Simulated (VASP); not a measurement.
## SrTiO3 (Tausonite): pressure against volume, fitted and tested on a withheld row

System: SrTiO3 (Tausonite), 1 Sr, 1 Ti and 3 O in the cell, space group Pm-3m. From the study “SrTiO3 (Tausonite): structure and properties in VASP”.

Method: PBE; plane waves and PAW (Sr_sv, Ti_sv, O) (VASP 6.6.1). Settings shared by all rows: PAW datasets (Sr_sv, Ti_sv, O), PAW release PBE 64, 7×7×7 k-mesh, ENCUT 520 eV, ISMEAR 0, SIGMA 0.05 eV. The other levels ran on the cell relaxed with PBE, and without spin-orbit coupling unless named. Measured elastic constants soften with temperature, which the static lattice leaves out. Semilocal functionals usually underestimate gaps. No search among competing phases was made, and a listed structure need not be the one stable at ambient conditions. All values are for a static lattice at zero temperature.

Each row is one run; the cell is scaled evenly and the fractional positions agree within 0.0002.

Computed values, one withheld:

| volume (Å³/atom) | pressure (GPa) |
| --- | --- |
| 11.508 | 12.03 |
| 11.753 | ? |
| 11.998 | 3.61 |
| 12.243 | -0.04 |
| 12.488 | -3.14 |
| 12.733 | -6.07 |
| 12.977 | -8.67 |

Fit the rows given and predict the pressure at volume = 11.753 Å³/atom.

**Law.** The bulk modulus is B = −dP/d ln V, and it changes with volume, so the pressure is fitted as a parabola in u = ln(V/12.243). In symbols, P = c0 + c1 u + c2 u², with pressure in GPa.

**Fit.** Least squares on 6 rows gives c0 = 0.022175, c1 = -170.558 and c2 = 374.603.

| volume (Å³/atom) | u | computed | fit | computed − fit |
| --- | --- | --- | --- | --- |
| 11.508 | -0.061912 | 12.03 | 12.018 | 0.012 |
| 11.998 | -0.020214 | 3.61 | 3.623 | -0.013 |
| 12.243 | 0 | -0.04 | 0.022 | -0.062 |
| 12.488 | 0.019814 | -3.14 | -3.210 | 0.070 |
| 12.733 | 0.039243 | -6.07 | -6.094 | 0.024 |
| 12.977 | 0.058224 | -8.67 | -8.639 | -0.031 |

At V = 12.243, where u = 0, the slope gives B = −dP/d ln V = 171 GPa. The fit crosses zero pressure at u = 1.3e-4, V = 12.24 Å³/atom.

**Prediction.** At volume = 11.753 Å³/atom, u = -0.040846, so the law predicts 7.614 GPa. The computed value is 7.58 GPa, 0.034 below the prediction (0.4 % of it). The row lies between fitted rows, so this is an interpolation. The miss is smaller than the rms residual of the fit, 0.042.

Measured cost of this study's runs, whether or not they are used above (VASP, SCF, PBE, SrTiO3, 5 atoms, k-mesh 7×7×7, cutoff 520 eV): 7 runs, 5.2 to 6.8 s each, on 4 MPI ranks of Intel Xeon 6975P-C (Granite Rapids), shared host.

[Hosts, paths, dates, database ids (printed as entryN), source tags and the programs' standing remarks are cut or masked in the printed files.]

[A measured line is paired with the nearest computed mode of its activity, which favours agreement.]

[In band tables of VASP the shares of atoms and orbitals are scaled to a sum of 1 inside the atoms' spheres.]
